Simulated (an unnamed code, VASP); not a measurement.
# AgBr in two plane-wave programs

Aim: how closely do two programs agree when they are given the same cell, functional and k mesh? The cell is taken from a series of VASP runs on this material, whose earlier steps may have relaxed, scaled or displaced it; both programs get it as it stands.

Calculated with the unnamed code; plane waves, with VASP 6.6.1 beside it; relaxation of cell and atoms at PBEsol.

**1. The starting structure**

Symmetry: Fm-3m, No. 225, cubic system. The conventional cell has a = 5.668 Å, b = 5.668 Å, c = 5.668 Å, α = 90.00°, β = 90.00°, γ = 90.00°. Nearest to Ag lie 6 Br at 2.83 Å. Nearest to Br lie 6 Ag at 2.83 Å. Farther neighbours and most contacts between anions are not listed.

Coordinates:

```xyz
2
Lattice="0.0000 2.8341 2.8341 2.8341 0.0000 2.8341 2.8341 2.8341 0.0000" Properties=species:S:1:pos:R:3 pbc="T T T"
Ag    0.0000    0.0000    0.0000
Br    2.8341    2.8341    2.8341
```

**2. VASP: relaxation of cell and atoms, PBEsol**

The relaxed volume is the usual yardstick between codes: its relative difference is about their pressure difference at one cell divided by the bulk modulus.

Lines of VASP's logs that name or quote its potential files are left out.

File INCAR:

```
SYSTEM = AgBr
PREC = Accurate
ENCUT = 400
EDIFF = 1E-07
NELM = 100
ISMEAR = 0
SIGMA = 0.05
LREAL = .FALSE.
ALGO = Normal
GGA = PS
NBANDS = 15
LASPH = .TRUE.
LORBIT = 11
LWAVE = .FALSE.
LCHARG = .FALSE.
KPAR = 12
IBRION = 2
NSW = 50
ISIF = 3
EDIFFG = -0.003
```

File POSCAR:

```
AgBr
1.0
    0.0000000000      2.8340854817      2.8340854817
    2.8340854817      0.0000000000      2.8340854817
    2.8340854817      2.8340854817      0.0000000000
Ag Br
1 1
Direct
    0.0000000000      0.0000000000      0.0000000000
    0.5000000000      0.5000000000      0.5000000000
```

File KPOINTS:

```
Automatic mesh
0
Gamma
10 10 10
0 0 0
```

PAW data sets: Ag and Br (PBE family, release 64).

Launch:

```
> mpirun -np 12 vasp_std
```

Numbers of over 12 decimals in the logs are rounded to 6 here.

Output:

```text
[banner, memory and clock lines left out]
running   12 mpi-ranks, on    1 nodes
 distrk:  each k-point on    1 cores,   12 groups
 distr:  one band on    1 cores,    1 groups

 POSCAR found type information on POSCAR AgBr
 POSCAR found :  2 types and       2 ions
|                                                                             |
|           W    W    AA    RRRRR   N    N  II  N    N   GGGG   !!!           |
|           W    W   A  A   R    R  NN   N  II  NN   N  G    G  !!!           |
|           W    W  A    A  R    R  N N  N  II  N N  N  G       !!!           |
|           W WW W  AAAAAA  RRRRR   N  N N  II  N  N N  G  GGG   !            |
|           WW  WW  A    A  R   R   N   NN  II  N   NN  G    G                |
|           W    W  A    A  R    R  N    N  II  N    N   GGGG   !!!           |
|                                                                             |
|     For optimal performance we recommend to set                             |
|       NCORE = 2 up to number-of-cores-per-socket                            |
|     NCORE specifies how many cores store one orbital (NPAR=cpu/NCORE).      |
|     This setting can greatly improve the performance of VASP for DFT.       |
|     The default, NCORE=1 might be grossly inefficient on modern             |
|     multi-core architectures or massively parallel machines. Do your        |
|     Unfortunately you need to use the default for GW and RPA                |
|     calculations (for HF NCORE is supported but not extensively tested      |
|     yet).                                                                   |
|                                                                             |

|                                                                             |
|               ----> ADVICE to this user running VASP <----                  |
|                                                                             |
|     You enforced a specific xc type in the INCAR file but a different       |
|     [... a line on the potential file left out ...]
|     I HOPE YOU KNOW WHAT YOU ARE DOING!                                     |
|                                                                             |

 LDA part: xc-table for (Slater+PW92), standard interpolation
 POSCAR, INCAR and KPOINTS ok, starting setup
 FFT: planning ... GRIDC
 FFT: planning ... GRID_SOFT
 FFT: planning ... GRID
 WAVECAR not read
 entering main loop
       N       E                     dE             d eps       ncg     rms          rms(c)
DAV:   1     0.799845679468E+02    0.79985E+02   -0.73867E+03  1522   0.860E+02
DAV:   2    -0.312702210908E+01   -0.83112E+02   -0.76801E+02  1739   0.198E+02
DAV:   3    -0.581384597503E+01   -0.26868E+01   -0.26810E+01  1676   0.375E+01
DAV:   4    -0.582702415036E+01   -0.13178E-01   -0.13178E-01  1753   0.288E+00
DAV:   5    -0.582714476341E+01   -0.12061E-03   -0.12061E-03  1725   0.265E-01    0.704E+00
DAV:   6    -0.570156833158E+01    0.12558E+00   -0.28682E-01  1627   0.759E+00    0.455E+00
DAV:   7    -0.569856265751E+01    0.30057E-02   -0.50318E-02  1557   0.154E+00    0.184E+00
DAV:   8    -0.569780166423E+01    0.76099E-03   -0.30679E-03  1725   0.591E-01    0.276E-01
DAV:   9    -0.569774800434E+01    0.53660E-04   -0.37531E-04  1767   0.237E-01    0.405E-02
DAV:  10    -0.569775289059E+01   -0.48863E-05   -0.18119E-05  1711   0.587E-02    0.180E-02
DAV:  11    -0.569775624652E+01   -0.33559E-05   -0.61534E-06  1753   0.203E-02    0.630E-03
DAV:  12    -0.569775593534E+01    0.31118E-06   -0.51752E-07  1676   0.729E-03    0.235E-03
DAV:  13    -0.569775593529E+01    0.44338E-10   -0.21649E-07  1506   0.314E-03
   1 F= -.56977559E+01 E0= -.56977559E+01  d E =-.569776E+01
 curvature:   0.00 expect dE= 0.000E+00 dE for cont linesearch  0.000E+00
 trial: gam= 0.00000 g(F)=  0.251E-62 g(S)=  0.169E-04 ort = 0.000E+00 (trialstep = 0.100E+01)
 search vector abs. value=  0.169E-04
 bond charge predicted
       N       E                     dE             d eps       ncg     rms          rms(c)
DAV:   1    -0.569798031623E+01   -0.22438E-03   -0.36202E-03  1431   0.620E-01    0.966E-02
DAV:   2    -0.569777698312E+01    0.20333E-03   -0.52078E-04  1452   0.281E-01    0.321E-02
DAV:   3    -0.569776349123E+01    0.13492E-04   -0.30873E-05  1585   0.400E-02    0.214E-02
DAV:   4    -0.569776291263E+01    0.57859E-06   -0.27966E-06  1648   0.125E-02    0.761E-03
DAV:   5    -0.569776335451E+01   -0.44187E-06   -0.49473E-07  1578   0.115E-02    0.158E-03
DAV:   6    -0.569776335266E+01    0.18433E-08   -0.16205E-07   913   0.551E-03
   2 F= -.56977634E+01 E0= -.56977634E+01  d E =-.741737E-05
 trial-energy change:   -0.000007  1 .order   -0.000007   -0.000017    0.000002
 step:   0.8900(harm=  0.8900)  dis= 0.00000  next Energy=    -5.697763 (dE=-0.750E-05)
 reached required accuracy - stopping structural energy minimisation
```

OUTCAR, selected parts (step 2):

```text
ion  position               nearest neighbor table
   1  0.000  0.000  0.000-   2 2.83   2 2.83   2 2.83   2 2.83   2 2.83   2 2.83
   2  0.500  0.500  0.500-   1 2.83   1 2.83   1 2.83   1 2.83   1 2.83   1 2.83

  LATTYP: Found a face centered cubic cell.
 ALAT       =     5.6681709634

 Subroutine GETGRP returns: Found 48 space group operations
 (whereof 48 operations were pure point group operations)

The static configuration has the point symmetry O_h .

 Found     47 irreducible k-points:

   k-points           NKPTS =     47   k-points in BZ     NKDIM =     47   number of bands    NBANDS=     15

   dimension x,y,z NGX =    28 NGY =   28 NGZ =   28
   dimension x,y,z NGXF=    56 NGYF=   56 NGZF=   56

   ENCUT  =  400.0 eV  29.40 Ry    5.42 a.u.   6.54  6.54  6.54*2*pi/ulx,y,z

   NELECT =      18.0000    total number of electrons

 k-points in reciprocal lattice and weights: Automatic mesh
   0.00000000  0.00000000  0.00000000       0.001
   0.10000000  0.00000000  0.00000000       0.008
   0.20000000  0.00000000  0.00000000       0.008
   0.30000000  0.00000000  0.00000000       0.008
   0.40000000  0.00000000  0.00000000       0.008
   0.50000000  0.00000000  0.00000000       0.004
   0.10000000  0.10000000  0.00000000       0.006
   0.20000000  0.10000000  0.00000000       0.024
   0.30000000  0.10000000  0.00000000       0.024
[...]
-0.30000000  0.40000000  0.20000000       0.024
  -0.30000000  0.50000000  0.20000000       0.012

 average (electrostatic) potential at core
       1 -73.3336       2 -61.7193

 E-fermi :   4.2165

 k-point     1 :       0.0000    0.0000    0.0000
  band No.  band energies     occupation
    ...
      5       0.9905      2.00000
      6       0.9905      2.00000
      7       1.8977      2.00000
      8       1.8977      2.00000
      9       1.8977      2.00000
     10       4.4881      0.00000
     11      13.7907      0.00000
     12      13.7907      0.00000
     13      13.7907      0.00000
     14      14.7883      0.00000
    ...

 k-point     2 :       0.1000    0.0000    0.0000
  band No.  band energies     occupation
    ...
      5       1.0217      2.00000
      6       1.0217      2.00000
      7       1.5959      2.00000
      8       2.2579      2.00000
      9       2.2579      2.00000
     10       5.1168      0.00000
     11      12.7234      0.00000
     12      13.6031      0.00000
     13      13.6031      0.00000
     14      14.9975      0.00000
    ...

 k-point     3 :       0.2000    0.0000    0.0000
  band No.  band energies     occupation
    ...
      5       1.1057      2.00000
      6       1.1057      2.00000
      7       1.4837      2.00000
      8       2.8584      2.00000
      9       2.8584      2.00000
     10       6.2541      0.00000
     11      11.4745      0.00000
     12      12.6472      0.00000
     13      12.6472      0.00000
     14      15.0007      0.00000
    ...

  Total        0.0018863      0.0018863      0.0018863      0.0000000     -0.0000000     -0.0000000
  in kB        0.0664542      0.0664542      0.0664542      0.0000000     -0.0000000     -0.0000000
  external PRESSURE =       0.0664542 kB  Pullay stress =       0.0000000 kB

  energy-cutoff  :      400.00
  volume of cell :       45.48
      direct lattice vectors                 reciprocal lattice vectors
     0.000000000  2.833042127  2.833042127    -0.176488728  0.176488728  0.176488728
     2.833042127 -0.000000000  2.833042127     0.176488728 -0.176488728  0.176488728
     2.833042127  2.833042127  0.000000000     0.176488728  0.176488728 -0.176488728

 POSITION                                       TOTAL-FORCE (eV/Angst)
 -----------------------------------------------------------------------------------
      2.83304      2.83304      5.66608         0.000000      0.000000      0.000000
      2.83304      2.83304      2.83304        -0.000000     -0.000000     -0.000000
 -----------------------------------------------------------------------------------
    total drift:                                0.000000      0.000000      0.000000

  FREE ENERGIE OF THE ION-ELECTRON SYSTEM (eV)
  ---------------------------------------------------
  free  energy   TOTEN  =        -5.6977633527 eV

  energy  without entropy=       -5.6977633527  energy(sigma->0) =       -5.69776335

 reached required accuracy - stopping structural energy minimisation

 total charge
# of ion       s       p       d       tot
------------------------------------------
    1        0.241   0.171   9.338   9.750
    2        1.610   3.172   0.032   4.814
--------------------------------------------------
tot          1.851   3.343   9.370  14.564

[... 3 further parts left out ...]
```

CONTCAR:

```
AgBr
   1.00000000000000
     0.0000000000000000    2.8330421265883041    2.8330421265883041
     2.8330421265883041   -0.0000000000000000    2.8330421265883041
     2.8330421265883041    2.8330421265883041    0.0000000000000000
  Ag              Br
     1     1
Direct
     1.0000000000000000    1.0000000000000000    0.0000000000000000
     0.5000000000000000    0.5000000000000000    0.5000000000000000
```

**3. The unnamed code: relaxation of cell and atoms, PBEsol**

The unnamed code runs on its default PAW (the set named soft_2) files.

The same cell, functional, mesh and smearing now go to the unnamed code, which takes its cutoff from its data sets.

File input.yaml:

```yaml
crystal:
  lattice:
    - [0.0, 2.8340854817, 2.8340854817]
    - [2.8340854817, 0.0, 2.8340854817]
    - [2.8340854817, 2.8340854817, 0.0]
  atoms:
    - { symbol: Ag, position: [0.0, 0.0, 0.0] }
    - { symbol: Br, position: [0.5, 0.5, 0.5] }
hamiltonian:
  xc: pbesol
  pseudopotentials: { kind: paw }
kpoints:
  mp_grid: { grid: [10, 10, 10] }
scf:
  occupations: { method: gaussian, width: 0.05 }
relax:
  f_tol: 0.01
  max_steps: 60
  cell: { stress_tol: 0.05 }
output:
  forces: true
  stress: true
```

Launch:

```
> dft run input.yaml --threads 4 --pin off --max-ram 9216MiB --backend cpu --events-out ev --progress --plain --runs-dir out
```

Output:

```text
Engine: dft, aarch64-unknown-linux-gnu
Pseudopotentials: kind: paw
Pseudopotential: Ag, paw, valence charge 19, recommended cutoff 420 eV (normal), Ag.paw
Pseudopotential: Br, paw, valence charge 7, recommended cutoff 420 eV (normal), Br.paw
Functional definition: PBEsol
  exchange = pbesol_x
  correlation = pbesol_c
Crystal: 2 atoms, lattice volume = 45.527 Å³
Basis set: ecut = 420 eV, 893 PW (Γ), exchange–correlation on 54×54×54 points (8 copies of the dense FFT grid, shifted against one another)
Bands: 17, of which v1, the nominal top of the filled ones, is band 13 counted from 1 (12 counted from 0)
Symmetry: 48 space group operations
Space group: Fm-3m (ITA 225), of the structure as read, at distance tolerance 3.6e-5 Å
k-points: 47 of 1000
Non-local potential: Ag, projectors of the file, l = 0: 3, l = 1: 2, l = 2: 2, l = 3: 1
Non-local potential: Br, projectors of the file, l = 0: 2, l = 1: 2, l = 2: 2
PAW form: soft (Blöchl's): semilocal exchange-correlation on the pseudo side does not see the compensation charge
PAW frozen core: Ag, regenerated for the run's functional, and the local potential with it (the file was generated under x = pbe(κ = 0.804, μ = 0.219515), c = pbe(β = 0.066725))
PAW frozen core: Br, regenerated for the run's functional, and the local potential with it (the file was generated under x = pbe(κ = 0.804, μ = 0.219515), c = pbe(β = 0.066725))
PAW one-centre angular grid: Ag, 590 points (default); XC on 64 Gauss nodes
PAW one-centre angular grid: Br, 110 points (default); XC on 64 Gauss nodes
Initial density: superposition of atomic densities (neutral atoms: chi_scale 0, normalization atom), corrected by the library's trained network
Initial wavefunctions: pseudopotential atomic-orbital guess
Functional: x = pbesol(κ = 0.804, μ = 0.123457), c = pbesol(β = 0.046)
SCF iter   1: F=—  HF=-10259.254916 eV  |F-HF|=—  |Δ(HF+E_count)|=         —  Δρ=6.11e-3  dr2=1.69e-2  ethr=1.77e-3  ⟨swp⟩=5.2  Hψ=3877  notcnv=0
preconditioner: auto → none  [insulator: Δε(μ)=0.428 eV  Ē_g=10.628 eV  σ=0.050 eV  W_gap=1.00  n_scr=14 (ndim 8)  ℏωp=23.3 eV  f_vac=0.017  D(μ)=0.00/eV (n_scr^D=0)  ε∞_Penn≈5.8]
SCF iter   2: F=—  HF=-10259.251722 eV  |F-HF|=—  |Δ(HF+E_count)|=   3.19e-3  Δρ=2.43e-3  dr2=1.89e-3  ethr=6.51e-5  ⟨swp⟩=2.7  Hψ=1902  notcnv=0
SCF iter   3: F=—  HF=-10259.251244 eV  |F-HF|=—  |Δ(HF+E_count)|=   4.78e-4  Δρ=8.47e-4  dr2=2.33e-4  ethr=7.27e-6  ⟨swp⟩=2.2  Hψ=1341  notcnv=0
SCF iter   4: F=—  HF=-10259.251208 eV  |F-HF|=—  |Δ(HF+E_count)|=   3.55e-5  Δρ=3.42e-4  dr2=2.71e-5  ethr=8.95e-7  ⟨swp⟩=2.2  Hψ=1068  notcnv=0
SCF iter   5: F=—  HF=-10259.251234 eV  |F-HF|=—  |Δ(HF+E_count)|=   2.52e-5  Δρ=3.90e-5  dr2=3.50e-7  ethr=1.04e-7  ⟨swp⟩=1.9  Hψ=963  notcnv=0
SCF iter   6: F=-10259.251234 eV  HF=-10259.251234 eV  |F-HF|=3.64e-11  |Δ(HF+E_count)|=   1.40e-7  Δρ=2.86e-6  dr2=2.90e-9  ethr=3.85e-10  ⟨swp⟩=5.0  Hψ=2985  notcnv=0
SCF 1 converged in 6 iterations: F = -10259.251234 eV  dr2 = 2.90e-9
  greatest PAW one-centre occupation: 1.001 electrons in one spin orbital (limit 2), on the Ag atom at site 0 (counted from 0), in its partial waves of l = 0
relax step   1: F+E_penalty+E_count = -10259.25123381 eV  Δ(F+E_penalty+E_count) = +0.000e0 eV  max|allowed force component| = 1.709e-30 eV/Å  Δτ_max = 0.0000 Å  P = +0.166 GPa  Ω = 45.527 Å³  (6 SCF iters, dr2 threshold 1.00e-7 eV, accepted)
[...]
relax step   2: F+E_penalty+E_count = -10259.25126110 eV  Δ(F+E_penalty+E_count) = -2.729e-5 eV  max|allowed force component| = 6.574e-31 eV/Å  Δτ_max = 0.0000 Å  P = -0.062 GPa  Ω = 45.725 Å³  energy of the carried Pulay correction = -3.644e-5 eV  (4 SCF iters, dr2 threshold 6.88e-8 eV, accepted)
[...]
relax step   3: F+E_penalty+E_count = -10259.25128151 eV  Δ(F+E_penalty+E_count) = -2.041e-5 eV  max|allowed force component| = 4.766e-30 eV/Å  Δτ_max = 0.0000 Å  P = -0.000 GPa  Ω = 45.671 Å³  energy of the carried Pulay correction = -2.655e-5 eV  (3 SCF iters, dr2 threshold 9.49e-9 eV, accepted)
[...]
relax step   4: F+E_penalty+E_count = -10259.25131235 eV  Δ(F+E_penalty+E_count) = -3.085e-5 eV  max|allowed force component| = 1.972e-31 eV/Å  Δτ_max = 0.0000 Å  P = -0.001 GPa  Ω = 45.671 Å³  stress off target by 1.24e-3 GPa  SCF on the basis re-selected at this cell (its energy is not comparable with the rows above)  (4 SCF iters)
basis re-selected at this cell: Δ(F+E_penalty+E_count) = -3.085e-5 eV, ΔP = -0.001 GPa vs the last step (what re-selecting the basis moved, of the pressure what is left beyond the Pulay correction that the steps carried, after the strain that the cell walked since its last selection, with what the two solves' SCF thresholds leave and, on support functions, any second-order correction that the steps lacked; it is no m [...]
SCF converged after 4 iterations
Free energy (F): -10259.251312 eV
Harris-Foulkes:  -10259.251312 eV  (|F-HF|=5.46e-12)
Internal energy: -10259.251312 eV  (E = F + TS)
E sigma→0 (E₀):  -10259.251312 eV
Fermi energy:    8.933817 eV
--- Per-component energies (eV) ---
  E_band       = -353.369246
  E_kinetic    = 661.507983
  E_local      = -3273.553004  (includes V_loc(G=0)·N_el)
  E_nonlocal   = 156.713737
  E_hartree    = 1432.841801
  E_xc         = -443.302473
  E_vxc        = -335.757508  (∫ρ·V_xc dr)
  E_paw        = -6040.833921  (= ΣΔE_a)
  E_vpaw       = -427.964438  (= ΣTr[D̂ρ^β])
  E_aug_tail   = 0.000306  (compensation charges beyond the density's cutoff)
  E_ewald      = -2753.040751
  E_core_change = 0.415009  (= ΣΔE_core)
  E_smearing   = -0.000000  (= −TS)
  E_closure    = 0.000000  (closes the sum)
  Σ components = -10259.251312   (vs F -10259.251312, Δ=0.00e0)
--- Forces (eV/Å), atoms counted from 1 ---
  atom   1  Ag     0.00000000     0.00000000     0.00000000
  atom   2  Br     0.00000000    -0.00000000     0.00000000
  max |Σ_I F_I| component: 1.51e-30 eV/Å
--- Stress (GPa, compression-positive) ---
       -0.001236      -0.000000      -0.000000
       -0.000000      -0.001236       0.000000
       -0.000000      -0.000000      -0.001236
  P = ⅓ Tr σ = -0.0012 GPa (-0.012 kbar)
--- Relaxed structure (3 steps of the walk, 3 accepted, 1 SCFs on fresh bases) ---
  F+E_penalty+E_count = -10259.25131235 eV   max|allowed force component| = 1.972e-31 eV/Å   (the final SCF, on the basis selected at the relaxed cell)
  cell:  # Å, volume = 45.6714 Å³
    - [0, 2.837078, 2.837078]
    - [2.837078, 0, 2.837078]
    - [2.837078, 2.837078, 0]
  atoms:
    - { symbol: Ag, position: [0, 0, 0] }
    - { symbol: Br, position: [0.5, 0.5, 0.5] }
```

It took 1.6 s on 4 threads of Arm Neoverse V2, shared host; peak memory 0.34 GiB; 5.3 s of CPU time.

**4. Comparison**

Known differences besides the potentials themselves: both relaxations stop at a tolerance, which leaves soft axes loose, and VASP keeps its plane-wave basis; the data sets hold 26 valence electrons in the unnamed code (default PAW (the set named soft_2) files) and 18 in VASP; the cutoff is 420 eV in the unnamed code and 400 eV in VASP; the unnamed code makes its cores anew for this functional, VASP keeps those of its PBE data sets; the unnamed code adds a Pulay correction to the stress that steers its cell, VASP none. Total energies have different zeros and are not compared.

Compared:

| quantity | unnamed code | VASP | difference |
| --- | --- | --- | --- |
| volume (Å³) | 45.67 | 45.48 | +0.43 % |
| edge a after relaxation, in the typed setting (Å) | 4.012 | 4.006 | +0.14 % |

The walks stopped with 0.00 GPa left in the unnamed code and 0.01 GPa in VASP; each walk ends within a tolerance, so the volume difference is uncertain by about these residues over the bulk modulus, most in soft cells.

**5. Outcome**

| Property | Result |
| --- | --- |
| difference in volume (relaxation of cell and atoms, PBEsol) | 0.43 % |

In words: The difference in volume is 0.43 % (relaxation of cell and atoms, PBEsol), within the 1.2 % picked in this series as the mark of a large difference, as far as the stopping tolerances let one tell. How closely two codes agree says nothing of how well the functional describes the real material.

[Lines on the potential files, build, host, timing and source positions are cut from VASP's logs without a mark.]

[Logs are printed without paths, hosts, clocks, repeated set-up lines and the standing remarks that a program may print on its own settings, such as how far it seeks lower states.]

[Hosts, paths, dates, database ids (printed as entryN), source tags and the programs' standing remarks are cut or masked in the printed files.]
